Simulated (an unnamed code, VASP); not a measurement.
## CuCl in two plane-wave programs

One calculation is typed for both programs; each brings its own data sets and cutoff. How far apart do they land? The cell comes out of the VASP series on this material, whose earlier steps may have relaxed, scaled or displaced it; both programs get it as it stands.

Program: the unnamed code. Level of theory: plane waves, with VASP 6.6.1 beside it; band structure at LDA, spin-orbit coupling, single point at LDA, spin-orbit coupling and band structure at LDA. Results are calculated unless marked as measured.

### 1. Set-up

Symmetry: R3m, No. 160, trigonal system. The conventional cell has a = 3.834 Å, b = 3.834 Å, c = 9.206 Å, α = 90.00°, β = 90.00°, γ = 120.00°. Nearest to Cu lie 4 Cl at 2.33 to 2.34 Å. Nearest to Cl lie 4 Cu at 2.33 to 2.34 Å. Farther neighbours and most contacts between anions are not listed.

### 2. The unnamed code: band structure, LDA, spin-orbit coupling

The unnamed code runs on its fully relativistic PAW (standard-fr) files.

The same path points are solved in both programs, so levels can be compared one by one.

The input, input.yaml:

```yaml
crystal:
  lattice:
    - [1.917159045, 1.10687229, 3.06856]
    - [-1.917159045, 1.10687229, 3.06856]
    - [0.0, -2.213744581, 3.06856]
  atoms:
    - { symbol: Cu, position: [0.989664983, 0.989664983, 0.989664983] }
    - { symbol: Cl, position: [0.243335017, 0.243335017, 0.243335017] }
hamiltonian:
  xc: lda
  pseudopotentials: { kind: paw_fr }
magnetization:
  noncollinear: true
  spin_orbit: true
kpoints:
  mp_grid: { grid: [10, 10, 10] }
  band_path:
    path:
      - [0.0, 0.0, 0.0]
      - [0.13333, 0.0, 0.0]
      - [0.3, 0.0, 0.0]
      - [0.46667, 0.0, 0.0]
      - [0.5, 0.05068, -0.05068]
      - [0.5, 0.13515, -0.13515]
      - [0.5, 0.21962, -0.21962]
      - [0.71371, 0.5, 0.28629]
      - [0.63151, 0.5, 0.36849]
      - [0.54932, 0.5, 0.45068]
      - [0.46667, 0.46667, 0.46667]
      - [0.3, 0.3, 0.3]
      - [0.13333, 0.13333, 0.13333]
      - [0.0, 0.0, 0.0]
      - [0.12557, 0.0, -0.12557]
      - [0.22602, 0.0, -0.22602]
      - [0.35159, 0.0, -0.35159]
      - [0.59864, 0.40136, 0.0]
      - [0.55754, 0.44246, 0.0]
      - [0.51644, 0.48356, 0.0]
      - [0.51644, 0.51644, 0.03379]
      - [0.55754, 0.55754, 0.11826]
      - [0.59864, 0.59864, 0.20273]
      - [0.61508, 0.61508, 0.26985]
      - [0.57398, 0.57398, 0.35205]
      - [0.53288, 0.53288, 0.43424]
      - [0.5, 0.0, 0.0]
      - [0.5822, 0.12557, 0.12557]
      - [0.66439, 0.25114, 0.25114]
      - [0.74659, 0.3767, 0.3767]
    npoints: 1
scf:
  occupations: { method: gaussian, width: 0.02 }
  n_extra_bands: 14
output:
  forces: true
  stress: true
  eigenvalues: true
  write_density: true
  write_potential: true
  elf: true
  volumetric_format: npy
```

Run with:

```console
dft run input.yaml --threads 2 --pin off --max-ram 4608MiB --backend cpu --events-out ev --progress --plain --runs-dir out
```

Numbers of over 12 decimals in the logs are rounded to 6 here.

Log:

```text
scf.n_extra_bands = 14 over 26 filled bands (N_el = 26.0): the run solves 40 bands
Engine: dft, aarch64-unknown-linux-gnu
Pseudopotentials: kind: paw_fr
Pseudopotential: Cu, paw_fr, valence charge 19, recommended cutoff 420 eV (normal), Cu.paw#standard-fr
Pseudopotential: Cl, paw_fr, valence charge 7, recommended cutoff 420 eV (normal), Cl.paw#standard-fr
Functional definition: SPW92
  exchange = slater_x
  correlation = pw_c
non-collinear run that drives no moment, with spin-orbit: no starting moment large enough to seed its density (crystal.atoms[].spin), no starting occupations that ask for one, no magnetisation constraint and no magnetic field, so the semilocal B_xc is pinned to zero
Crystal: 2 atoms, lattice volume = 39.070 Å³
Basis set: ecut = 420 eV, 749 PW (Γ)
Bands: 40, of which v1, the nominal top of the filled ones, is band 26 counted from 1 (25 counted from 0)
Symmetry: 6 space group operations + 6 with time reversal
Magnetic group: BNS 160.66 (UNI 1296), of the structure as read, at distance tolerance 3.4e-5 Å
k-points: 116 of 1000 (time reversal used)
Projection manifold: j_resolved (fully-relativistic pseudo-atomic orbitals)
Non-local potential: Cu, projectors of the file, l = 0: 3, l = 1: 4, l = 2: 6, l = 3: 2
Non-local potential: Cl, projectors of the file, l = 0: 2, l = 1: 4, l = 2: 4
PAW form: soft (Blöchl's): semilocal exchange-correlation on the pseudo side does not see the compensation charge
PAW frozen core: Cu, regenerated for the run's functional, and the local potential with it (the file was generated under x = pbe(κ = 0.804, μ = 0.219515), c = pbe(β = 0.066725))
PAW frozen core: Cl, regenerated for the run's functional, and the local potential with it (the file was generated under x = pbe(κ = 0.804, μ = 0.219515), c = pbe(β = 0.066725))
PAW one-centre angular grid: Cu, 590 points (default); XC on 64 Gauss nodes
PAW one-centre angular grid: Cl, 110 points (default); XC on 64 Gauss nodes
Initial density: superposition of atomic densities (chi_scale 0.1, normalization cell, long waves kept (reshape's long-wave potential 0.00 eV rms))
Initial wavefunctions: pseudopotential atomic-orbital guess
Functional: x = slater, c = lda
SCF iter   1: F=—  HF=-7601.636750 eV  |F-HF|=—  |Δ(HF+E_count)|=         —  Δρ=8.60e-2  dr2=2.83e0  dr2_m=0.00e0 (ungated)  ethr=3.10e-3  |M|=0.00e0 ∫|m|=0.00e0 μB  |m|>n=0.0e0 m-floor=0.0e0 τ_xc=0.0e0  β_m=0.30  ⟨swp⟩=7.0  Hψ=22940  notcnv=0  defer=188
preconditioner: auto → none  [insulator: Δε(μ)=1.536 eV  Ē_g=14.027 eV  σ=0.020 eV  W_gap=1.00  n_scr=14 (ndim 8)  ℏωp=25.2 eV  f_vac=0.089  D(μ)=0.00/eV (n_scr^D=0)  ε∞_Penn≈4.2]
SCF iter   2: F=—  HF=-7600.924895 eV  |F-HF|=—  |Δ(HF+E_count)|=   7.12e-1  Δρ=4.13e-2  dr2=2.51e-1  dr2_m=0.00e0 (ungated)  ethr=3.10e-3  |M|=0.00e0 ∫|m|=0.00e0 μB  |m|>n=0.0e0 m-floor=0.0e0 τ_xc=0.0e0  β_m=0.27  ⟨swp⟩=3.2  Hψ=9565  notcnv=0  defer=844
SCF iter   3: F=—  HF=-7600.842158 eV  |F-HF|=—  |Δ(HF+E_count)|=   8.27e-2  Δρ=1.31e-2  dr2=5.17e-2  dr2_m=0.00e0 (ungated)  ethr=9.65e-4  |M|=0.00e0 ∫|m|=0.00e0 μB  |m|>n=0.0e0 m-floor=0.0e0 τ_xc=0.0e0  β_m=0.37  ⟨swp⟩=2.1  Hψ=7732  notcnv=0  defer=844
SCF iter   4: F=—  HF=-7600.839347 eV  |F-HF|=—  |Δ(HF+E_count)|=   2.81e-3  Δρ=9.98e-3  dr2=1.35e-2  dr2_m=0.00e0 (ungated)  ethr=1.99e-4  |M|=0.00e0 ∫|m|=0.00e0 μB  |m|>n=0.0e0 m-floor=0.0e0 τ_xc=0.0e0  β_m=0.54  ⟨swp⟩=2.5  Hψ=6652  notcnv=0  defer=844
SCF iter   5: F=—  HF=-7600.847408 eV  |F-HF|=—  |Δ(HF+E_count)|=   8.06e-3  Δρ=3.61e-3  dr2=2.21e-3  dr2_m=0.00e0 (ungated)  ethr=5.20e-5  |M|=0.00e0 ∫|m|=0.00e0 μB  |m|>n=0.0e0 m-floor=0.0e0 τ_xc=0.0e0  β_m=0.66  ⟨swp⟩=2.0  Hψ=7340  notcnv=0  defer=844
SCF iter   6: F=—  HF=-7600.848344 eV  |F-HF|=—  |Δ(HF+E_count)|=   9.36e-4  Δρ=1.71e-4  dr2=4.97e-6  dr2_m=0.00e0 (ungated)  ethr=8.49e-6  |M|=0.00e0 ∫|m|=0.00e0 μB  |m|>n=0.0e0 m-floor=0.0e0 τ_xc=0.0e0  β_m=0.76  ⟨swp⟩=2.0  Hψ=5736  notcnv=0  defer=844
SCF iter   7: F=—  HF=-7600.848345 eV  |F-HF|=—  |Δ(HF+E_count)|=   5.65e-7  Δρ=2.37e-5  dr2=1.69e-7  dr2_m=0.00e0 (ungated)  ethr=1.91e-8  |M|=0.00e0 ∫|m|=0.00e0 μB  |m|>n=0.0e0 m-floor=0.0e0 τ_xc=0.0e0  β_m=0.75  ⟨swp⟩=2.6  Hψ=6878  notcnv=0  defer=844
SCF iter   8: F=-7600.848345 eV  HF=-7600.848345 eV  |F-HF|=2.19e-8  |Δ(HF+E_count)|=   4.71e-8  Δρ=8.48e-6  dr2=2.77e-8  dr2_m=0.00e0 (ungated)  ethr=3.85e-10  |M|=0.00e0 ∫|m|=0.00e0 μB  |m|>n=0.0e0 m-floor=0.0e0 τ_xc=0.0e0  ⟨swp⟩=14.1  Hψ=30475  notcnv=0
SCF 1 converged in 8 iterations: F = -7600.848345 eV  dr2 = 2.77e-8
  greatest PAW one-centre occupation: 1.000 electrons in one spin orbital (limit 2), on the Cu atom at site 0 (counted from 0), in its partial waves of l = 0
NSCF: frozen V_eff on 30 k-points
SCF converged after 8 iterations
Magnetization: |M| = 0.0000 μB,  M = (+0.0000, +0.0000, +0.0000) μB
Absolute magnetization: 0.0000 μB (∫|m|)
  site 0: m = (+0.0000, +0.0000, +0.0000) μB, |m| = 0.0000 μB  (R = 0.96 Å)
  site 1: m = (+0.0000, +0.0000, +0.0000) μB, |m| = 0.0000 μB  (R = 0.96 Å)
Free energy (F): -7600.848345 eV
Harris-Foulkes:  -7600.848345 eV  (|F-HF|=2.19e-8)
Internal energy: -7600.848345 eV  (E = F + TS)
E sigma→0 (E₀):  -7600.848345 eV
Fermi energy:    7.367724 eV
--- Per-component energies (eV) ---
  E_band       = -522.295243
  E_kinetic    = 461.883439
  E_local      = -5846.804293  (includes V_loc(G=0)·N_el)
  E_nonlocal   = 440.556502
  E_hartree    = 2565.868440
  E_xc         = -192.104129
  E_vxc        = -233.229416  (∫ρ·V_xc dr)
  E_paw        = -2232.953860  (= ΣΔE_a)
  E_vpaw       = -476.428874  (= ΣTr[D̂ρ^β])
  E_aug_tail   = 0.000302  (compensation charges beyond the density's cutoff)
  E_ewald      = -2797.937703
  E_core_change = 0.642956  (= ΣΔE_core)
  E_smearing   = -0.000000  (= −TS)
  E_closure    = 0.000000  (closes the sum)
  Σ components = -7600.848345   (vs F -7600.848345, Δ=0.00e0)
--- Forces (eV/Å), atoms counted from 1 ---
  atom   1  Cu     0.00000000    -0.00000000     0.00204206
  atom   2  Cl    -0.00000000     0.00000000    -0.00213008
  max |Σ_I F_I| component: 8.80e-5 eV/Å
--- Stress (GPa, compression-positive) ---
       -6.174255       0.000000      -0.000000
        0.000000      -6.174255      -0.000000
        0.000000      -0.000000      -5.199858
  P = ⅓ Tr σ = -5.8495 GPa (-58.495 kbar)
--- Band table (eV; the first three rows and the last of 116) ---
  k-point 0: bands = [... 22 lower, 7.1089, 7.1089, 7.1902, 7.1902, 7.5452, 7.5452, 13.5663, 13.5663, ... 10 higher]
  k-point 1: bands = [... 22 lower, 7.0226, 7.0720, 7.1127, 7.1173, 8.0565, 8.0579, 13.4062, 13.4113, ... 10 higher]
  k-point 2: bands = [... 22 lower, 6.8612, 6.9451, 6.9801, 6.9880, 8.8711, 8.8722, 13.0794, 13.0833, ... 10 higher]
  k-point 115: bands = [... 22 lower, 6.4857, 6.4857, 6.6215, 6.6215, 9.8084, 9.8084, 13.9612, 13.9612, ... 10 higher]
```

Run time: 52 s. Hardware: 2 threads of Arm Neoverse N1, shared host; peak memory 0.61 GiB.

The column dr2 measures how far the density is from self-consistency, as an energy; F and HF (Harris–Foulkes) agree once it is small.

### 3. VASP: band structure, LDA, spin-orbit coupling

The same cell, functional (in two slightly different forms), mesh and smearing now go to VASP, with its own data sets and cutoff.

Lines of VASP's logs that name or quote its potential files are left out.

The input, INCAR:

```
SYSTEM = CuCl
PREC = Accurate
ENCUT = 400
EDIFF = 1E-06
NELM = 100
ISMEAR = 0
SIGMA = 0.02
LREAL = .FALSE.
ALGO = Normal
GGA = CA
LNONCOLLINEAR = .TRUE.
MAGMOM = 0 0 0 0 0 0
NBANDS = 30
GGA_COMPAT = .FALSE.
LASPH = .TRUE.
LSORBIT = .TRUE.
LMAXMIX = 4
LORBIT = 11
LWAVE = .FALSE.
LCHARG = .FALSE.
KPAR = 4
ISIF = 2
```

The input, POSCAR:

```
CuCl
1.0
    1.9171590450      1.1068722900      3.0685600000
   -1.9171590450      1.1068722900      3.0685600000
    0.0000000000     -2.2137445810      3.0685600000
Cu Cl
1 1
Direct
    0.9896649830      0.9896649830      0.9896649830
    0.2433350170      0.2433350170      0.2433350170
```

The input, KPOINTS:

```
Automatic mesh
0
Gamma
10 10 10
0 0 0
```

The input, KPOINTS_OPT:

```
Line mode
16
Line-mode
Reciprocal
  0.00000000   0.00000000   0.00000000 GAMMA
  0.50000000   0.00000000   0.00000000 L

  0.50000000   0.00000000   0.00000000 L
  0.50000000   0.25340969  -0.25340969 B1

  0.74659031   0.50000000   0.25340969 B
  0.50000000   0.50000000   0.50000000 Z

  0.50000000   0.50000000   0.50000000 Z
  0.00000000   0.00000000   0.00000000 GAMMA

  0.00000000   0.00000000   0.00000000 GAMMA
  0.37670484   0.00000000  -0.37670484 X

  0.62329516   0.37670484   0.00000000 Q
  0.50000000   0.50000000   0.00000000 F

  0.50000000   0.50000000   0.00000000 F
  0.62329516   0.62329516   0.25340969 P1

  0.62329516   0.62329516   0.25340969 P1
  0.50000000   0.50000000   0.50000000 Z

  0.50000000   0.00000000   0.00000000 L
  0.74659031   0.37670484   0.37670484 P
```

PAW data sets: Cu and Cl (LDA family, release 64).

Run with:

```console
mpirun -np 4 vasp_ncl
```

Log:

```text
[banner, memory and clock lines left out]
running    4 mpi-ranks, on    1 nodes
 distrk:  each k-point on    1 cores,    4 groups
 distr:  one band on    1 cores,    1 groups

 POSCAR found type information on POSCAR CuCl
 POSCAR found :  2 types and       2 ions
 LDA part: xc-table for (Slater(with rela. corr.)+CA(PZ))
 , standard interpolation
 POSCAR, INCAR and KPOINTS ok, starting setup
 FFT: planning ... GRIDC
 FFT: planning ... GRID_SOFT
 FFT: planning ... GRID
 WAVECAR not read
 entering main loop
       N       E                     dE             d eps       ncg     rms          rms(c)
DAV:   1     0.148884430272E+03    0.14888E+03   -0.66280E+03 13246   0.124E+03
DAV:   2     0.111085918594E+02   -0.13778E+03   -0.12765E+03 13848   0.297E+02
DAV:   3    -0.706611503760E+01   -0.18175E+02   -0.17565E+02 16180   0.122E+02
DAV:   4    -0.793838593532E+01   -0.87227E+00   -0.86834E+00 17354   0.272E+01
DAV:   5    -0.797761119276E+01   -0.39225E-01   -0.39217E-01 18670   0.542E+00    0.571E+00
DAV:   6    -0.784364410171E+01    0.13397E+00   -0.18087E+00 17324   0.392E+01    0.334E+00
DAV:   7    -0.774758533546E+01    0.96059E-01   -0.57636E-01 17418   0.220E+01    0.189E+00
DAV:   8    -0.774277686637E+01    0.48085E-02   -0.14674E-02 19280   0.121E+00    0.619E-01
DAV:   9    -0.774115508500E+01    0.16218E-02   -0.42481E-03 19724   0.196E+00    0.687E-02
DAV:  10    -0.774120418994E+01   -0.49105E-04   -0.57316E-04 19112   0.255E-01    0.435E-02
DAV:  11    -0.774120449765E+01   -0.30771E-06   -0.43851E-05 21446   0.150E-01    0.149E-02
DAV:  12    -0.774120541447E+01   -0.91682E-06   -0.79904E-06 18082   0.320E-02
   1 F= -.77412054E+01 E0= -.77412054E+01  d E =-.467937E-16  mag=    -0.0000     0.0000     0.0000
 Start KPOINTS_OPT (optional k-point list driver)
k-point batch [1-144\144]
       N       E                     dE             ncg
DAV:   1     0.211337033216E+05   -0.43099E+05     8684
DAV:   2     0.144461389180E+04   -0.19689E+05     9114
DAV:   3    -0.118419553077E+04   -0.26288E+04    10482
DAV:   4    -0.131182888090E+04   -0.12763E+03    11120
DAV:   5    -0.131756261402E+04   -0.57337E+01    12262
DAV:   6    -0.131775192377E+04   -0.18931E+00    11996
DAV:   7    -0.131775418346E+04   -0.22597E-02    12404
DAV:   8    -0.131775420810E+04   -0.24647E-04     9376
DAV:   9    -0.131775420890E+04   -0.80071E-06     6688
```

Parts of OUTCAR (step 3):

```text
ion  position               nearest neighbor table
   1  0.990  0.990  0.990-   2 2.33   2 2.33   2 2.33   2 2.34
   2  0.243  0.243  0.243-   1 2.33   1 2.33   1 2.33   1 2.34

  LATTYP: Found a trigonal (rhomboedric) cell.
 ALAT       =     3.7837449100
 COS(alpha) =     0.4865447700

 Subroutine GETGRP returns: Found  6 space group operations
 (whereof  6 operations were pure point group operations)

The static configuration has the point symmetry C_3v.

 Found    220 irreducible k-points:

   k-points           NKPTS =    220   k-points in BZ     NKDIM =    220   number of bands    NBANDS=     30

   dimension x,y,z NGX =    28 NGY =   28 NGZ =   28
   dimension x,y,z NGXF=    56 NGYF=   56 NGZF=   56

   ENCUT  =  400.0 eV  29.40 Ry    5.42 a.u.   6.17  6.17  6.17*2*pi/ulx,y,z

   NELECT =      18.0000    total number of electrons

 k-points in reciprocal lattice and weights: Automatic mesh
   0.00000000  0.00000000  0.00000000       0.001
   0.10000000  0.00000000  0.00000000       0.003
  -0.10000000 -0.00000000  0.00000000       0.003
   0.20000000  0.00000000  0.00000000       0.003
  -0.20000000 -0.00000000  0.00000000       0.003
   0.30000000  0.00000000 -0.00000000       0.003
  -0.30000000 -0.00000000  0.00000000       0.003
   0.40000000  0.00000000 -0.00000000       0.003
  -0.40000000  0.00000000  0.00000000       0.003
[...]
-0.40000000  0.50000000  0.40000000       0.006
   0.50000000  0.50000000  0.50000000       0.001

 average (electrostatic) potential at core
       1 -66.9702       2 -97.1261

 E-fermi :   3.8369

 k-point     1 :       0.0000    0.0000    0.0000
  band No.  band energies     occupation
    ...
     14       3.6399      1.00000
     15       3.6527      1.00000
     16       3.6527      1.00000
     17       3.7345      1.00000
     18       3.7345      1.00000
     19       4.1172      0.00000
     20       4.1172      0.00000
     21      10.2250      0.00000
     22      10.2250      0.00000
     23      10.3273      0.00000
    ...

 k-point     2 :       0.1000    0.0000    0.0000
  band No.  band energies     occupation
    ...
     14       3.3589      1.00000
     15       3.5666      1.00000
     16       3.6160      1.00000
     17       3.6572      1.00000
     18       3.6619      1.00000
     19       4.6238      0.00000
     20       4.6252      0.00000
     21      10.0542      0.00000
     22      10.0594      0.00000
     23      10.4263      0.00000
    ...

 k-point     3 :      -0.1000   -0.0000    0.0000
  band No.  band energies     occupation
    ...
     14       3.3589      1.00000
     15       3.5666      1.00000
     16       3.6160      1.00000
     17       3.6572      1.00000
     18       3.6619      1.00000
     19       4.6238      0.00000
     20       4.6252      0.00000
     21      10.0542      0.00000
     22      10.0594      0.00000
     23      10.4263      0.00000
    ...

  Total       -1.5508459     -1.5508459     -1.3180731      0.0000000      0.0000000      0.0000000
  in kB      -63.5971573    -63.5971572    -54.0515979      0.0000000      0.0000000      0.0000000
  external PRESSURE =     -60.4153041 kB  Pullay stress =       0.0000000 kB

  energy-cutoff  :      400.00
  volume of cell :       39.07
      direct lattice vectors                 reciprocal lattice vectors
     1.917159045  1.106872290  3.068560000     0.260802567  0.150574432  0.108628586
    -1.917159045  1.106872290  3.068560000    -0.260802567  0.150574432  0.108628586
     0.000000000 -2.213744581  3.068560000     0.000000000 -0.301148864  0.108628586

 POSITION                                       TOTAL-FORCE (eV/Angst)
 -----------------------------------------------------------------------------------
      0.00000     -0.00000      9.11054         0.000000     -0.000000      0.001013
      0.00000     -0.00000      2.24006         0.000000      0.000000     -0.001013
 -----------------------------------------------------------------------------------
    total drift:                               -0.000000     -0.000000     -0.000477

  FREE ENERGIE OF THE ION-ELECTRON SYSTEM (eV)
  ---------------------------------------------------
  free  energy   TOTEN  =        -7.7412054145 eV

  energy  without entropy=       -7.7412054145  energy(sigma->0) =       -7.74120541

 Spin-Orbit-Coupling matrix elements
 Ion:    1  E_soc:     -0.0093053
 Ion:    2  E_soc:     -0.0032101

 total charge
# of ion       s       p       d       tot
------------------------------------------
    1        0.290   0.270   9.380   9.940
    2        1.581   3.468   0.000   5.049
--------------------------------------------------
tot          1.871   3.737   9.380  14.989

 magnetization (x)
# of ion       s       p       d       tot
------------------------------------------
    1        0.000   0.000   0.000   0.000
    2       -0.000   0.000   0.000  -0.000
--------------------------------------------------
tot         -0.000   0.000   0.000   0.000

 magnetization (y)
# of ion       s       p       d       tot
------------------------------------------
    1        0.000   0.000   0.000   0.000
    2       -0.000   0.000   0.000  -0.000
--------------------------------------------------
tot         -0.000   0.000   0.000   0.000

 magnetization (z)
# of ion       s       p       d       tot
------------------------------------------
    1        0.000   0.000   0.000   0.000
    2        0.000   0.000   0.000   0.000
--------------------------------------------------
tot          0.000   0.000   0.000   0.000

[... 3 further parts left out ...]
```

This run has no spin polarisation, although Cu can carry a moment.

[end of part 1 of 2]

[Lines on the potential files, build, host, timing and source positions are cut from VASP's logs without a mark.]

[Logs are printed without paths, hosts, clocks, repeated set-up lines and the standing remarks that a program may print on its own settings, such as how far it seeks lower states.]

[Hosts, paths, dates, database ids (printed as entryN), source tags and the programs' standing remarks are cut or masked in the printed files.]
